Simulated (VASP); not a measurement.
Wanted: the native input for a VASP 6.6.1 run.

```yaml
Task: single point
Functional: PBEsol
Potentials_or_basis: VASP PAW PBE potentials, release 64 (Sr_sv, Tl_d)
Cutoff: 520 eV
k_mesh: 6 × 6 × 4
Occupations: gaussian, width 0.1 eV
Spin: no spin polarisation
Dipole_correction: no
Further_INCAR_settings: ALGO = Normal; EDIFF = 1e-06; NBANDS = 25
```

The structure of SrTl2 lies in POSCAR:

```
SrTl2
1.0
    4.9440742923      0.0000000000      0.0000000000
   -2.4720371462      4.2816939353      0.0000000000
    0.0000000000      0.0000000000      5.0503112512
Sr Tl
1 2
Direct
    0.0000000000      0.0000000000      0.0000000000
    0.3333333300      0.6666666700      0.5000000000
    0.6666666700      0.3333333300      0.5000000000
```

The cell comes from a database or a generator and needn't be the stable form of this composition.

The cell isn't the ideal one: Ga replaced by Tl, lengths x 1.063, strained and moved within the space group.

One way to write it, as run:

INCAR

```
SYSTEM = SrTl2
PREC = Accurate
ENCUT = 520
EDIFF = 1E-6
ISMEAR = 0
SIGMA = 0.1
LREAL = .False.
LASPH = .True.
NELM = 100
ALGO = Normal
ISIF = 2
LWAVE = .False.
LCHARG = .False.
GGA = PS
NBANDS = 25
```

KPOINTS

```
Automatic mesh
0
Gamma
  6 6 4
  0 0 0
```

Potentials or basis: VASP PAW PBE potentials, release 64 (Sr_sv, Tl_d).

Run with:

```bash
$ cat potpaw_PBE.64/Sr_sv/POTCAR potpaw_PBE.64/Tl_d/POTCAR > POTCAR
$ mpirun -np 1 vasp_std > vasp.out
```

It gave:

| Item | Value |
| --- | --- |
| Pressure | -1.1 GPa |
| Band gap on the k mesh | none (metal or under the smearing width) |

Caveat: the PAW data sets were made with another functional, which shifts forces and pressure a little.

It took 31 s on 1 thread of Intel(R) Xeon(R) Platinum 8488C (Sapphire Rapids), with other jobs on the host, peak memory 0.26 GiB.
